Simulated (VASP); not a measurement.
# CeBRh3 (Pm-3m) in VASP: further runs

The runs below take CeBRh3 through single point, with PBEsol.

Everything below comes from runs of VASP 6.6.1. Logs are shortened: lines on timing, memory, paths and dates and some standing lists are left out, and cuts for length are marked.

### Step 1. The cell of the first run

It takes space group Pm-3m (No. 221, cubic). Conventional cell: a = 4.183 Å, b = 4.183 Å, c = 4.183 Å, α = 90.00°, β = 90.00°, γ = 90.00°. Ce (site symmetry m-3m) has 12 Rh at 2.96 Å and 8 B at 3.62 Å within 3.9 Å. Within 2.8 Å of B (site symmetry m-3m) lie 6 Rh at 2.09 Å. Within 2.8 Å of Rh (site symmetry 4/mmm) lie 2 B at 2.09 Å.

### Step 2. Single point, PBEsol, collinear spin, ferromagnetic start

INCAR

```
SYSTEM = CeBRh3
PREC = Accurate
ENCUT = 520
EDIFF = 1E-7
ISMEAR = -1
SIGMA = 0.15
LREAL = .FALSE.
LASPH = .TRUE.
NELM = 150
ALGO = Normal
ISIF = 2
LWAVE = .FALSE.
LCHARG = .FALSE.
ISPIN = 2
MAGMOM = 1.3 0 0 0 0
LORBIT = 11
LMAXMIX = 6
GGA = PS
NBANDS = 42
```

KPOINTS

```
regular mesh
0
G
  7 7 7
  0 0 0
```

POSCAR

```
CeBRh3
1.0
    4.1827768251      0.0000000000      0.0000000000
    0.0000000000      4.1827768251      0.0000000000
    0.0000000000      0.0000000000      4.1827768251
Ce B Rh
1 1 3
Direct
    0.0000000000      0.0000000000      0.0000000000
    0.5000000000      0.5000000000      0.5000000000
    0.0000000000      0.5000000000      0.5000000000
    0.5000000000      0.0000000000      0.5000000000
    0.5000000000      0.5000000000      0.0000000000
```

Potentials or basis: VASP PAW PBE potentials, release 64 (Ce, B, Rh_pv).

The run is started by

```console
cat potpaw_PBE.64/Ce/POTCAR potpaw_PBE.64/B/POTCAR potpaw_PBE.64/Rh_pv/POTCAR > POTCAR
mpirun -np 1 vasp_std > vasp.out
```

OUTCAR:

```text
SYSTEM = CeBRh3
   PREC = Accurate
   ENCUT = 520
   EDIFF = 1E-7
   ISMEAR = -1
   LREAL = .FALSE.
   LASPH = .TRUE.
   NELM = 150
   ISIF = 2
   ISPIN = 2
   LORBIT = 11
   GGA = PS

 ion  position               nearest neighbor table
   1  0.000  0.000  0.000-   3 2.96   4 2.96   5 2.96   3 2.96   4 2.96   3 2.96   5 2.96   3 2.96
                             4 2.96   5 2.96   4 2.96   5 2.96
   2  0.500  0.500  0.500-   3 2.09   4 2.09   5 2.09   5 2.09   4 2.09   3 2.09
   3  0.000  0.500  0.500-   2 2.09   2 2.09   4 2.96   5 2.96   1 2.96   5 2.96   1 2.96   4 2.96
                             1 2.96   1 2.96   4 2.96   5 2.96   5 2.96   4 2.96
   4  0.500  0.000  0.500-   2 2.09   2 2.09   3 2.96   5 2.96   1 2.96   5 2.96   1 2.96   3 2.96
                             5 2.96   5 2.96   1 2.96   3 2.96   1 2.96   3 2.96
   5  0.500  0.500  0.000-   2 2.09   2 2.09   3 2.96   4 2.96   1 2.96   3 2.96   4 2.96   1 2.96
                             4 2.96   4 2.96   1 2.96   3 2.96   3 2.96   1 2.96

  LATTYP: Found a simple cubic cell.
 ALAT       =     4.1827768251

  Lattice vectors:

 A1 = (   4.1827768251,   0.0000000000,   0.0000000000)
 A2 = (   0.0000000000,   4.1827768251,   0.0000000000)
 A3 = (   0.0000000000,   0.0000000000,   4.1827768251)

Analysis of symmetry for initial positions (statically):
=====================================================================
 Subroutine PRICEL returns:
 Original cell was already a primitive cell.

 Routine SETGRP: Setting up the symmetry group for a
 simple cubic supercell.

 Subroutine GETGRP returns: Found 48 space group operations
 (whereof 48 operations were pure point group operations)
 out of a pool of 48 trial point group operations.

The static configuration has the point symmetry O_h .

Analysis of symmetry for dynamics (positions and initial velocities):
=====================================================================
 Subroutine PRICEL returns:
 Original cell was already a primitive cell.

 Routine SETGRP: Setting up the symmetry group for a
 simple cubic supercell.

 Subroutine GETGRP returns: Found 48 space group operations
 (whereof 48 operations were pure point group operations)
 out of a pool of 48 trial point group operations.

The dynamic configuration has the point symmetry O_h .

Analysis of structural, dynamic, and magnetic symmetry:
=====================================================================
 Subroutine PRICEL returns:
 Original cell was already a primitive cell.

 Routine SETGRP: Setting up the symmetry group for a
 simple cubic supercell.

 Subroutine GETGRP returns: Found 48 space group operations
 (whereof 48 operations were pure point group operations)
 out of a pool of 48 trial point group operations.

The overall configuration has the point symmetry O_h .

 Subroutine INISYM returns: Found 48 space group operations
 (whereof 48 operations are pure point group operations),
 and found     1 'primitive' translations

----------------------------------------------------------------------------------------

                                     Primitive cell

  volume of cell :      73.1803

  direct lattice vectors                    reciprocal lattice vectors
     4.182776825  0.000000000  0.000000000     0.239075629  0.000000000  0.000000000
     0.000000000  4.182776825  0.000000000     0.000000000  0.239075629  0.000000000
     0.000000000  0.000000000  4.182776825     0.000000000  0.000000000  0.239075629

  length of vectors
     4.182776825  4.182776825  4.182776825     0.239075629  0.239075629  0.239075629

  position of ions in fractional coordinates (direct lattice)
     0.000000000  0.000000000  0.000000000
     0.500000000  0.500000000  0.500000000
     0.000000000  0.500000000  0.500000000
     0.500000000  0.000000000  0.500000000
     0.500000000  0.500000000  0.000000000

  ion indices of the primitive-cell ions
   primitive index   ion index
                 1           1
                 2           2
                 3           3
                 4           4
                 5           5

----------------------------------------------------------------------------------------

 KPOINTS: regular mesh

Automatic generation of k-mesh.
 Grid dimensions read from file:
 generate k-points for:    7    7    7

 Generating k-lattice:

  Cartesian coordinates                     Fractional coordinates (reciprocal lattice)
     0.034153661  0.000000000  0.000000000     0.142857143  0.000000000  0.000000000
     0.000000000  0.034153661  0.000000000     0.000000000  0.142857143  0.000000000
     0.000000000  0.000000000  0.034153661     0.000000000  0.000000000  0.142857143

  Length of vectors
     0.034153661  0.034153661  0.034153661

  Shift w.r.t. Gamma in fractional coordinates (k-lattice)
     0.000000000  0.000000000  0.000000000

 Subroutine IBZKPT returns following result:
 ===========================================

 Found     20 irreducible k-points:

 Following reciprocal coordinates:
            Coordinates               Weight
  0.000000  0.000000  0.000000      1.000000
  0.142857  0.000000  0.000000      6.000000
  0.285714  0.000000  0.000000      6.000000
  0.428571  0.000000  0.000000      6.000000
  0.142857  0.142857  0.000000     12.000000
  0.285714  0.142857  0.000000     24.000000
[... 12 lines left out ...]
  0.428571  0.428571  0.285714     24.000000
  0.428571  0.428571  0.428571      8.000000
   k-points           NKPTS =     20   k-points in BZ     NKDIM =     20   number of bands    NBANDS=     42
   number of dos      NEDOS =    301   number of ions     NIONS =      5
   total plane-waves  NPLWV =  32768
   dimension x,y,z NGX =    32 NGY =   32 NGZ =   32
   dimension x,y,z NGXF=    64 NGYF=   64 NGZF=   64
   ions per type =               1   1   3
   NGX,Y,Z   is equivalent  to a cutoff of  12.72, 12.72, 12.72 a.u.
   NGXF,Y,Z  is equivalent  to a cutoff of  25.44, 25.44, 25.44 a.u.
 SYSTEM =  CeBRh3
   PREC   = accura    normal or accurate (medium, high low for compatibility)
   ISTART =      0    job   : 0-new  1-cont  2-samecut
   ICHARG =      2    charge: 1-file 2-atom 10-const
   ISPIN  =      2    spin polarized calculation?
   LNONCOLLINEAR =      F non collinear calculations
   LSORBIT =      F    spin-orbit coupling
   LASPH  =      T    aspherical Exc in radial PAW
   ENCUT  =  520.0 eV  38.22 Ry    6.18 a.u.   7.78  7.78  7.78*2*pi/ulx,y,z
   NELM   =    150;   NELMIN=  2; NELMDL= -5     # of ELM steps
   EDIFF  = 0.1E-06   stopping-criterion for ELM
   LREAL  =      F    real-space projection
   EDIFFG = 0.1E-05   stopping-criterion for IOM
   NSW    =      0    number of steps for IOM
   IBRION =     -1    ionic relax: 0-MD 1-quasi-New 2-CG
   NFREE  =      0    steps in history (QN), initial steepest desc. (CG)
   ISIF   =      2    stress and relaxation
   ISYM   =      2    0-nonsym 1-usesym 2-fastsym
   POTIM  = 0.5000    time-step for ionic-motion
   TEBEG  =    0.0;   TEEND  =   0.0 temperature during run
   PSTRESS=    0.0 pullay stress
   NELECT =      60.0000    total number of electrons
   NUPDOWN=      -1.0000    fix difference up-down
   EMIN   =  10.00;   EMAX   =-10.00  energy-range for DOS
   EFERMI =   0.00;   METHOD = LEGACY
   ISMEAR =    -1;   SIGMA  =   0.15  broadening in eV -4-tet -1-fermi 0-gaus
   EFERMI_NEDOS =   21; number of points for ismear=-14 and -15
   IALGO  =     38    algorithm
   IMIX   =      4    mixing-type and parameters
     AMIX     =   0.40;   BMIX     =  1.00
     AMIX_MAG =   1.60;   BMIX_MAG =  1.00
  volume/ion in A,a.u.               =      14.64        98.77
  Fermi-wavevector in a.u.,A,eV,Ry     =   1.532242  2.895517 31.943269  2.347764
  Thomas-Fermi vector in A             =   2.639475
   LORBIT       =     11    0 simple, 1 ext, 2 COOP (PROOUT), +10 PAW based schemes
   GGA     = PS    functional components
   LHFCALC =     F    Hartree Fock is set to
   AEXX    =    0.0000 exact exchange contribution
   IVDW    =     0    specifies the selected vdW correction
   LEPSILON=     F    determine dielectric tensor
   LRPA    =     F    only Hartree local field effects (RPA)
 spin polarized calculation
  energy-cutoff  :      520.00
  volume of cell :       73.18
 maximum number of plane-waves:      1987
 NGX is ok and might be reduce to    32
   NGX = 15   NGY = 15   NGZ = 15

 number of electron      59.9999988 magnetization       0.0000034

 number of electron      59.9999988 magnetization      -0.0000052

 Free energy of the ion-electron system (eV)
  ---------------------------------------------------
  ext. energy  EPLUGINS =         0.00000000
  ---------------------------------------------------
  free energy    TOTEN  =       -41.88587909 eV

  energy without entropy =      -41.56817185  energy(sigma->0) =      -41.72702547

 E-fermi :  10.5398     XC(G=0): -13.1278

 val. band max:       10.4815021525   @ k =   0.4286   0.0000   0.0000
 cond. band min:      10.7192674749   @ k =   0.4286   0.4286   0.2857
 fundamental gap:      0.2377653224
 Fermi energy:        10.5397502148

 spin component 1

 k-point     1 :       0.0000    0.0000    0.0000
  band No.  band energies     occupation
      1     -36.0812      1.00000
      2     -36.0812      1.00000
      3     -36.0812      1.00000
      4     -35.6594      1.00000
      5     -35.6594      1.00000
      6     -35.6594      1.00000
[... 34 lines left out ...]
     41      13.9101      0.00000
     42      16.8668      0.00000

 k-point     2 :       0.1429    0.0000    0.0000
  band No.  band energies     occupation
      1     -36.0788      1.00000
      2     -36.0788      1.00000
      3     -36.0766      1.00000
      4     -35.6649      1.00000
      5     -35.6606      1.00000
      6     -35.6606      1.00000
[... 799 lines left out ...]
     41      13.3880      0.00000
     42      13.4046      0.00000

 k-point    20 :       0.4286    0.4286    0.4286
  band No.  band energies     occupation
      1     -36.2292      1.00000
      2     -35.9666      1.00000
      3     -35.9666      1.00000
      4     -35.7519      1.00000
      5     -35.7505      1.00000
      6     -35.7505      1.00000
[... 34 lines left out ...]
     41      13.1519      0.00000
     42      13.1519      0.00000
 Fermi energy:        10.5397502148

 spin component 2

 k-point     1 :       0.0000    0.0000    0.0000
  band No.  band energies     occupation
      1     -36.0812      1.00000
      2     -36.0812      1.00000
      3     -36.0812      1.00000
      4     -35.6594      1.00000
      5     -35.6594      1.00000
      6     -35.6594      1.00000
[... 34 lines left out ...]
     41      13.9101      0.00000
     42      16.8668      0.00000

 k-point     2 :       0.1429    0.0000    0.0000
  band No.  band energies     occupation
      1     -36.0788      1.00000
      2     -36.0788      1.00000
      3     -36.0766      1.00000
      4     -35.6649      1.00000
      5     -35.6606      1.00000
      6     -35.6606      1.00000
[... 799 lines left out ...]
     41      13.3880      0.00000
     42      13.4046      0.00000

 k-point    20 :       0.4286    0.4286    0.4286
  band No.  band energies     occupation
      1     -36.2292      1.00000
      2     -35.9666      1.00000
      3     -35.9666      1.00000
      4     -35.7519      1.00000
      5     -35.7505      1.00000
      6     -35.7505      1.00000
[... 34 lines left out ...]
     41      13.1519      0.00000
     42      13.1519      0.00000

------------------------ aborting loop because EDIFF is reached ----------------------------------------

  FORCE on cell =-STRESS in cart. coord.  units (eV):
  Direction    XX          YY          ZZ          XY          YZ          ZX
  --------------------------------------------------------------------------------------
  -------------------------------------------------------------------------------------
  Total       -0.0135057     -0.0135057     -0.0135057      0.0000000     -0.0000000      0.0000000
  in kB       -0.2956890     -0.2956890     -0.2956890      0.0000000     -0.0000000      0.0000000
  external PRESSURE =      -0.2956890 kB  Pullay stress =       0.0000000 kB

 VOLUME and BASIS-vectors are now :
 -----------------------------------------------------------------------------
  energy-cutoff  :      520.00
  volume of cell :       73.18
      direct lattice vectors                 reciprocal lattice vectors
     4.182776825  0.000000000  0.000000000     0.239075629  0.000000000  0.000000000
     0.000000000  4.182776825  0.000000000     0.000000000  0.239075629  0.000000000
     0.000000000  0.000000000  4.182776825     0.000000000  0.000000000  0.239075629

 POSITION                                       TOTAL-FORCE (eV/Angst)
 -----------------------------------------------------------------------------------
      0.00000      0.00000      0.00000         0.000000      0.000000      0.000000
      2.09139      2.09139      2.09139         0.000000      0.000000      0.000000
      0.00000      2.09139      2.09139         0.000000      0.000000      0.000000
      2.09139      0.00000      2.09139         0.000000      0.000000      0.000000
      2.09139      2.09139      0.00000         0.000000      0.000000      0.000000
 -----------------------------------------------------------------------------------
    total drift:                                0.000000     -0.000000     -0.000000

  FREE ENERGIE OF THE ION-ELECTRON SYSTEM (eV)
  ---------------------------------------------------
  free  energy   TOTEN  =       -41.8858790868 eV

  energy  without entropy=      -41.5681718513  energy(sigma->0) =      -41.72702547

 total charge

# of ion       s       p       d       f       tot
--------------------------------------------------
    1        2.072   5.675   1.005   0.984   9.735
    2        0.744   1.144   0.000   0.000   1.887
    3        0.386   6.273   7.295   0.000  13.953
    4        0.386   6.273   7.295   0.000  13.953
    5        0.386   6.273   7.295   0.000  13.953
--------------------------------------------------
tot          3.974  25.636  22.889   0.984  53.483

 magnetization (x)

# of ion       s       p       d       f       tot
--------------------------------------------------
    1       -0.000   0.000  -0.000  -0.000  -0.000
    2        0.000  -0.000   0.000   0.000  -0.000
    3        0.000   0.000   0.000   0.000   0.000
    4        0.000   0.000   0.000   0.000   0.000
    5        0.000   0.000   0.000   0.000   0.000
--------------------------------------------------
tot         -0.000   0.000   0.000  -0.000  -0.000
```

Wall time 80 s (1 thread of Intel Xeon 6975P-C (Granite Rapids), shared host); peak memory 0.27 GiB.

What came out:

```
Free energy                                           : -41.8859 eV
Pressure                                              : 0.0 GPa
Band gap on the k mesh                                : zero (filled and empty bands overlap)
Net moment                                            : 0.00 μB per cell
Valence electrons inside the program's atomic spheres : Ce 9.73; B 1.89; Rh 13.95
```

Caveat: the magnetic or orbital state may not be the lowest; the PAW data sets were made with another functional, which shifts forces and pressure a little; spin-orbit coupling is left out, which moves the levels of the heavy elements; semilocal functionals describe open f shells poorly, which spoils levels, moments and volumes.

### Step 3. Single point, PBEsol, collinear spin, ferromagnetic start

This run uses another cell than the first one, of 14.96 Å³/atom.

INCAR

```
SYSTEM = CeBRh3
  PREC = Accurate
  ENCUT = 520
  EDIFF = 1E-6
  ISMEAR = -1
  SIGMA = 0.15
  LREAL = .FALSE.
  LASPH = .TRUE.
  NELM = 150
  ALGO = Normal
  ISIF = 2
  LWAVE = .FALSE.
  LCHARG = .FALSE.
  ISPIN = 2
  MAGMOM = 1.3 0 0 0 0
  LORBIT = 11
  LMAXMIX = 6
  GGA = PS
  NBANDS = 42
```

KPOINTS

```
Automatic mesh
0
G
  7 7 7
  0 0 0
```

POSCAR, as its differences from that of step 2:

```diff
@@ -2,5 +2,5 @@
 1.0
-    4.1827768251      0.0000000000      0.0000000000
-    0.0000000000      4.1827768251      0.0000000000
-    0.0000000000      0.0000000000      4.1827768251
+    4.2130000000      0.0000000000      0.0000000000
+    0.0000000000      4.2130000000      0.0000000000
+    0.0000000000      0.0000000000      4.2130000000
 Ce B Rh
```

Potentials or basis: VASP PAW PBE potentials, release 64 (Ce, B, Rh_pv).

The run is started by

```console
cat potpaw_PBE.64/Ce/POTCAR potpaw_PBE.64/B/POTCAR potpaw_PBE.64/Rh_pv/POTCAR > POTCAR
mpirun -np 1 vasp_std > vasp.out
```

It took 1.7 min on 1 thread of Intel Xeon 6975P-C (Granite Rapids), shared host; peak memory 0.27 GiB.

Results (log left out):

```
Free energy                                           : -41.8661 eV
Pressure                                              : -4.2 GPa
Band gap on the k mesh                                : zero (filled and empty bands overlap)
Net moment                                            : 0.00 μB per cell
Valence electrons inside the program's atomic spheres : Ce 9.70; B 1.86; Rh 13.92
```

Levels at points of the mesh, in eV from the Fermi level:
Spin up:
| k point | band 27 | band 28 | band 29 | band 30 | band 31 | band 32 | band 33 | band 34 |
| --- | --- | --- | --- | --- | --- | --- | --- | --- |
| (0.00, 0.00, 0.00) | -1.04 | -1.04 | -0.11 | -0.06 | -0.06 | -0.06 | 0.36 | 0.36 |
Spin down:
| k point | band 27 | band 28 | band 29 | band 30 | band 31 | band 32 | band 33 | band 34 |
| --- | --- | --- | --- | --- | --- | --- | --- | --- |
| (0.00, 0.00, 0.00) | -1.04 | -1.04 | -0.11 | -0.06 | -0.06 | -0.06 | 0.36 | 0.36 |

Caveat: the magnetic or orbital state may not be the lowest; the cell stands under tension; the PAW data sets were made with another functional, which shifts forces and pressure a little; spin-orbit coupling is left out, which moves the levels of the heavy elements; semilocal functionals describe open f shells poorly, which spoils levels, moments and volumes.
